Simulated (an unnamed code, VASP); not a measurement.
**Cross-check of Ti31O64 (V_Ti) between VASP and the unnamed code**

One calculation is typed for both programs; each brings its own data sets. How far apart do they land? The cell is taken from a series of runs on this material, whose earlier steps may have relaxed, scaled, displaced or heated it; both programs get it as it stands.

Method: plane waves, with VASP 6.6.1 beside it; r2SCAN, in the unnamed code.

## 1. Set-up

The cell holds 95 atoms: 31 Ti and 64 O. Cell: a = 9.092 Å, b = 11.028 Å, c = 9.789 Å, α = 90.0°, β = 90.0°, γ = 90.0°. It derives from TiO2 (TiO2 (Pbcn)). Nearest the centre at fractional (0.500, 0.412, 0.625): O40 at 2.02 Å, O75 at 2.02 Å, O42 at 2.14 Å, O65 at 2.14 Å, O62 at 2.24 Å, O93 at 2.24 Å, Ti31 at 2.92 Å, Ti27 at 2.92 Å.

## 2. VASP: single point, r2SCAN

With cell and atoms fixed, the geometry can't cause a difference; cores, projectors, grids and the points listed under the comparison can.

Lines of VASP's logs that name or quote its potential files are left out.

File INCAR:

```
SYSTEM = Ti31O64
PREC = Accurate
ENCUT = 580
EDIFF = 1E-06
NELM = 120
ISMEAR = -1
SIGMA = 0.01
LREAL = Auto
ALGO = Normal
METAGGA = R2SCAN
LASPH = .TRUE.
NBANDS = 444
LORBIT = 11
LWAVE = .FALSE.
LCHARG = .FALSE.
ISIF = 2
ISYM = 0
GGA_COMPAT = .FALSE.
LMIXTAU = .TRUE.
```

File POSCAR:

```
Ti31O64
1.0
    9.0921830200      0.0000000000      0.0000000000
    0.0000000000     11.0276845349      0.0000000000
    0.0000000000      0.0000000000      9.7892710761
Ti O
31 64
Direct
    0.2537429890      0.3361391582      0.3809786011
    0.0001680838      0.4101462814      0.1248483699
[... 2 atom lines left out ...]
    0.2538277431      0.3390954948      0.8728631147
    0.0003544533      0.4144511222      0.6248794722
    0.2592809038      0.1732540422      0.6173455114
[... 7 atom lines left out ...]
    0.2485805556      0.6633007409      0.6249635222
[... 1 atom line left out ...]
    0.7467472916      0.3390882200      0.3769799340
[... 2 atom lines left out ...]
    0.5019624511      0.0880018301      0.3735567328
    0.7468341954      0.3362682231      0.8687768161
    0.7412184647      0.1734644161      0.6324491410
    0.4986701207      0.0879909161      0.8761174807
[... 3 atom lines left out ...]
    0.5022121374      0.5752626916      0.3901788720
[... 2 atom lines left out ...]
    0.7518590022      0.6631965048      0.6248004300
    0.4981679664      0.5750806351      0.8596202780
    0.3653998665      0.3097284705      0.0414563899
    0.1141747173      0.4413589026      0.4598825640
    0.3857814657      0.4405478281      0.2902545310
[... 1 atom line left out ...]
    0.3653826979      0.1890439102      0.2888141986
[... 2 atom lines left out ...]
    0.1315720299      0.1889879142      0.4569045066
    0.3545946205      0.3002768071      0.5336872463
[... 1 atom line left out ...]
    0.3752342586      0.4477512175      0.8058211061
    0.1344269717      0.3101743693      0.7092802128
    0.3644888578      0.1910792616      0.7916336019
[... 1 atom line left out ...]
    0.3874972815      0.0580913314      0.5399210099
[... 5 atom lines left out ...]
    0.3639421913      0.6915016793      0.2911342083
[... 1 atom line left out ...]
    0.3876248428      0.5615526954      0.0440903716
[... 1 atom line left out ...]
    0.3637368402      0.8122178897      0.5406159240
[... 3 atom lines left out ...]
    0.3642654305      0.6929292619      0.7896351197
    0.1131857209      0.5600778664      0.7099410197
    0.3766582733      0.5687084140      0.5354288563
[... 2 atom lines left out ...]
    0.6250175884      0.4477096517      0.4436128341
[... 1 atom line left out ...]
    0.6352025237      0.3097230794      0.2080992924
[... 3 atom lines left out ...]
    0.6359138677      0.1911220688      0.4581176719
    0.8661345031      0.3101027674      0.5403751321
    0.6144640376      0.4405287403      0.9593614000
    0.8860693068      0.4413773187      0.7896532763
    0.6458761896      0.3003018705      0.7159848589
    0.8688140071      0.1889703934      0.7929957679
    0.6131803881      0.0580537098      0.7098700323
[... 1 atom line left out ...]
    0.6349263515      0.1890576435      0.9610108929
[... 5 atom lines left out ...]
    0.6129314492      0.5615216807      0.2056391971
[... 1 atom line left out ...]
    0.6360939496      0.6928667144      0.4603029605
[... 3 atom lines left out ...]
    0.6369170029      0.8122196120      0.7089821057
[... 1 atom line left out ...]
    0.6237974791      0.5686931668      0.7143653091
    0.8874953099      0.5601598260      0.5398408667
    0.6364625177      0.6915424148      0.9585392531
```

File KPOINTS:

```
Points of the shifted mesh
8
Reciprocal
 0.2500000000  0.2500000000  0.2500000000 1
 0.2500000000  0.2500000000  0.7500000000 1
 0.2500000000  0.7500000000  0.2500000000 1
 0.2500000000  0.7500000000  0.7500000000 1
 0.7500000000  0.2500000000  0.2500000000 1
 0.7500000000  0.2500000000  0.7500000000 1
 0.7500000000  0.7500000000  0.2500000000 1
 0.7500000000  0.7500000000  0.7500000000 1
```

Potentials, in the order of the species: Ti_sv and O (PBE family, release 64).

Run with:

```bash
> export OMP_NUM_THREADS=3
> mpirun -np 1 vasp_std
```

Numbers of over 12 decimals in the logs are rounded to 6 here.

What it wrote:

```text
[banner, memory and clock lines left out]
running    1 mpi-ranks, on    1 nodes
[...]
Offloading initialized ...    1 GPUs detected
[...]
|                                                                             |
|               ----> ADVICE to this user running VASP <----                  |
|                                                                             |
|     You enforced a specific xc type in the INCAR file but a different       |
|     [... a line on the potential file left out ...]
|     I HOPE YOU KNOW WHAT YOU ARE DOING!                                     |
|                                                                             |

 LDA part: xc-table for (None), standard interpolation
 POSCAR, INCAR and KPOINTS ok, starting setup
[...]
entering main loop
       N       E                     dE             d eps       ncg     rms          rms(c)
DAV:   1     0.139494424588E+05    0.13949E+05   -0.39180E+05  7112   0.224E+03
DAV:   2     0.195122804133E+04   -0.11998E+05   -0.11543E+05  7104   0.710E+02
DAV:   3    -0.119605834327E+04   -0.31473E+04   -0.30297E+04  8528   0.307E+02
DAV:   4    -0.154604969662E+04   -0.34999E+03   -0.34661E+03  9880   0.109E+02
[...]
DAV:  23    -0.108672990752E+04   -0.22329E-05   -0.25525E-05  8488   0.125E-02    0.128E-02
DAV:  24    -0.108672991002E+04   -0.24983E-05   -0.10653E-05  6744   0.802E-03    0.835E-03
DAV:  25    -0.108672991071E+04   -0.69368E-06   -0.36309E-06  4440   0.551E-03
   1 F= -.10867299E+04 E0= -.10867140E+04  d E =-.318995E-01
```

OUTCAR, selected parts (step 2):

```text
  FREE ENERGIE OF THE ION-ELECTRON SYSTEM (eV)
  ---------------------------------------------------
  free  energy   TOTEN  =     -1086.7299107121 eV

  energy  without entropy=    -1086.6980112068  energy(sigma->0) =    -1086.71396096
```

This run has no spin polarisation, so a moment on Ti, if there is one, isn't seen.

## 3. The unnamed code: single point, r2SCAN

The unnamed code runs on its PAW soft_1 files.

The same cell, functional, mesh and smearing now go to the unnamed code.

File input.yaml:

```yaml
crystal:
  checkpoint: "../qm4.relax.run"
  host: checkpoint
basis:
  ecutwfc: 500
  xc_grid: 2
hamiltonian:
  xc: r2scan
  pseudopotentials: { kind: paw, paw: { folder: soft_1 } }
kpoints:
  mp_grid: { grid: [2, 2, 2], shift: [0.5, 0.5, 0.5] }
scf:
  occupations: { method: fermi_dirac, width: 0.01 }
  max_iter: 80
output:
  forces: true
  eigenvalues: true
  charged_corrections: { defect_position: [0.5, 0.412091, 0.625] }
checkpoint:
  read: "../qm4.relax.run"
  write: "../qm4.point_neutral.run"
  compress: false
  write_wavefunctions: false
  write_every: 100000
```

Run with:

```bash
> dft run input.yaml --threads 32 --pin off --max-ram 56524MiB --backend cuda --events-out ev --progress --plain --runs-dir out --max-vram 78GiB
```

What it wrote:

```text
checkpoint.read: the saved state was converged at a total charge of -4 e, and this run's is 0 e: a saved density that it takes is scaled to its electron count
crystal.checkpoint: the structure is that of <dir>, a `relax` run, at its step 7: its result, under r2scan at a charge of -4 e; 95 atoms read, 0 with a starting moment; this deck's charge is 0 e; crystal.structure_sha256 for this input is
Engine: dft, aarch64-unknown-linux-gnu
Pseudopotentials: kind: paw
Pseudopotential: Ti, paw, valence charge 12, recommended cutoff 500 eV (meta_gga), soft_1/Ti.paw
Pseudopotential: O, paw, valence charge 6, recommended cutoff 500 eV (meta_gga), soft_1/O.paw
Functional definition: r2SCAN
  parameter k0 = 0.174
  parameter k1 = 0.065
  parameter a1 = 4.9479
  exchange = r2scan_x(k0 = k0, k1 = k1, a1 = a1)
  correlation = r2scan_c
[...]
Crystal: 95 atoms, lattice volume = 981.528 Å³
Basis set: ecut = 500 eV, 24899 PW (Γ), exchange–correlation on 144×162×144 points (8 copies of the dense FFT grid, shifted against one another)
Bands: 473, of which v1, the nominal top of the filled ones, is band 378 counted from 1 (377 counted from 0)
Symmetry: 1 space group operations
Space group: P1 (ITA 1), of the structure as read, at distance tolerance 9.9e-5 Å
k-points: 4 of 8 (time reversal used)
Non-local potential: Ti, projectors of the file, l = 0: 3, l = 1: 2, l = 2: 3, l = 3: 1
Non-local potential: O, projectors of the file, l = 0: 2, l = 1: 2, l = 2: 1
PAW form: soft (Blöchl's): semilocal exchange-correlation on the pseudo side does not see the compensation charge
PAW frozen core: Ti, regenerated for the run's functional (the file was generated under x = pbe(κ = 0.804, μ = 0.219515), c = pbe(β = 0.066725))
PAW frozen core: O, regenerated for the run's functional (the file was generated under x = pbe(κ = 0.804, μ = 0.219515), c = pbe(β = 0.066725))
PAW one-centre angular grid: Ti, 590 points (default); XC on 160 Gauss nodes
PAW one-centre angular grid: O, 302 points (default); XC on 160 Gauss nodes
Initial density: read from a saved state, or passed on in memory by an earlier SCF of this step, an earlier step, the calling program or the single point that the run made first
Initial wavefunctions: pseudopotential atomic-orbital guess
[...]
Functional: x = r2scan, c = r2scan; τ floored in thin density (d = 2e-4 eV/Å³)
iter 1 solved again at ethr=9.63e-4 eV; its pass at ethr=3.10e-3 eV (dr2=7.28e0 eV) is discarded
SCF iter   1: F=—  HF=-114160.845600 eV  |F-HF|=—  |Δ(HF+E_count)|=         —  Δρ=1.99e-2  dr2=7.32e0  dr2_τ=1.63e-1  ethr=9.63e-4  ⟨swp⟩=2.0  Hψ=8400  notcnv=0
preconditioner: auto → LDOS  [insulator: Δε(μ)=0.041 eV  Ē_g=10.063 eV  σ=0.010 eV  W_gap=0.77  n_scr=282 (ndim 8)  ℏωp=26.7 eV  f_vac=0.022  D(μ)=25.38/eV (n_scr^D=162)  ε∞_Penn≈8.0  β→1.0]
SCF iter   2: F=—  HF=-114162.276542 eV  |F-HF|=—  |Δ(HF+E_count)|=    1.43e0  Δρ=3.12e-2  dr2=1.51e1  dr2_τ=7.46e-1  ethr=9.63e-4  ⟨swp⟩=4.0  Hψ=4132  notcnv=0
SCF iter   3: F=—  HF=-114160.349295 eV  |F-HF|=—  |Δ(HF+E_count)|=    1.93e0  Δρ=1.33e-2  dr2=2.59e0  dr2_τ=3.45e-2  ethr=9.63e-4  ⟨swp⟩=2.0  Hψ=2254  notcnv=0  defer=294
SCF iter   4: F=—  HF=-114160.009443 eV  |F-HF|=—  |Δ(HF+E_count)|=   3.40e-1  Δρ=3.79e-3  dr2=3.36e-1  dr2_τ=8.22e-3  ethr=3.42e-4  ⟨swp⟩=6.0  Hψ=2576  notcnv=0  defer=294
SCF iter   5: F=—  HF=-114159.994173 eV  |F-HF|=—  |Δ(HF+E_count)|=   1.53e-2  Δρ=1.91e-3  dr2=7.10e-2  dr2_τ=2.01e-3  ethr=4.44e-5  ⟨swp⟩=3.5  Hψ=2274  notcnv=0  defer=288
SCF iter   6: F=—  HF=-114159.995374 eV  |F-HF|=—  |Δ(HF+E_count)|=   1.20e-3  Δρ=1.19e-3  dr2=2.02e-2  dr2_τ=4.56e-4  ethr=9.39e-6  ⟨swp⟩=7.0  Hψ=2576  notcnv=0  defer=288
[...]
SCF iter  20: F=—  HF=-114159.994288 eV  |F-HF|=—  |Δ(HF+E_count)|=   1.89e-8  Δρ=3.97e-6  dr2=2.34e-7  dr2_τ=4.01e-9  ethr=5.02e-11  ⟨swp⟩=2.8  Hψ=2762  notcnv=0  defer=288
SCF iter  21: F=—  HF=-114159.994288 eV  |F-HF|=—  |Δ(HF+E_count)|=   1.45e-8  Δρ=2.66e-6  dr2=1.00e-7  dr2_τ=2.20e-9  ethr=1.32e-11  ⟨swp⟩=8.0  Hψ=6881  notcnv=0
[...]
SCF 1 converged in 22 iterations: F = -114159.994288 eV  dr2 = 3.83e-8
[...]
SCF converged after 22 iterations
[...]
k-point 3: bands = ["-50.3713", "-50.3676", "-50.3673", "-50.3663", "-50.3601", "-50.3547", "-50.3526", "-50.3515", "-50.3480", "-50.3455", "-50.3451", "-50.3375", "-50.3194", "-50.3113", "-50.3097", "-50.3066", "-50.2878", "-50.2816", "-50.2807", "-50.2317", "-50.2302", "-50.2131", "-50.2128", "-50.2033", "-50.2008", "-50.1422", "-50.1401", "-50.1178", "-50.1167", "-50.1142", "-50.1122", "-25.7201", "-25.7067", "- [...]
```

It took 4.1 s on 1 × NVIDIA GB200 (shared by up to 2 runs) with 32 threads of Arm Neoverse V2, shared host; peak memory 1.5 GiB.

In the SCF lines HF is the Harris–Foulkes energy and dr2 the Hartree energy of the density residual, in eV; the loop may stop once dr2 is under the threshold and the program's other checks hold. Hψ counts applications of the Hamiltonian.

## 4. Comparison

Known differences besides the potentials themselves: VASP keeps PBE cores, the unnamed code makes them for the functional; the cutoff is 500 eV in the unnamed code and 580 eV in VASP (PREC = Accurate, projectors in real space); in our runs with r2SCAN, forces from VASP's data set Ti_sv part from the unnamed code's all-electron ones, so neither program is the reference here. Total energies have different zeros and are not compared.

Forces on 8 of the 95 atoms, those with the largest forces and the largest differences (eV/Å; atoms numbered as in POSCAR):

```
atom        unnamed x, y, z           VASP x, y, z
 Ti5  -0.175, -0.436, 0.091  -0.260, -0.611, 0.145
 Ti7  -0.027, -0.318, 0.200  -0.130, -0.361, 0.299
Ti11   -0.224, 0.386, 0.074   -0.303, 0.516, 0.053
Ti17  0.166, -0.434, -0.109  0.249, -0.609, -0.163
Ti22  0.035, -0.333, -0.195  0.138, -0.379, -0.296
Ti26   0.239, 0.384, -0.074   0.320, 0.513, -0.053
 O75  -0.174, 0.156, -0.105  -0.333, 0.226, -0.191
 O85  -0.270, -0.186, 0.075  -0.350, -0.274, 0.137
```

The forces differ by 56 meV/Å r.m.s., which is 37.9 % of the r.m.s. force of 0.149 eV/Å (both taken over all components).

## 5. What came out

```yaml
r_m_s_force_difference_single_point_r2scan: 56 meV/Å
```

The r.m.s. force difference is 56 meV/Å (single point, r2SCAN), beyond the 12 meV/Å picked in this series as the mark of a large difference. What causes the difference of the single point, r2SCAN pair stays open here. How closely two codes agree says nothing of how well the functional describes the real material.

[Lines on the potential files, build, host, timing and source positions are cut from VASP's logs without a mark.]

[Logs are printed without paths, hosts, clocks, repeated set-up lines and the standing remarks that a program may print on its own settings, such as how far it seeks lower states.]

[Hosts, paths, dates, database ids (printed as entryN), source tags and the programs' standing remarks are cut or masked in the printed files.]

[VASP runs that did not converge can be left out without a line of their own.]
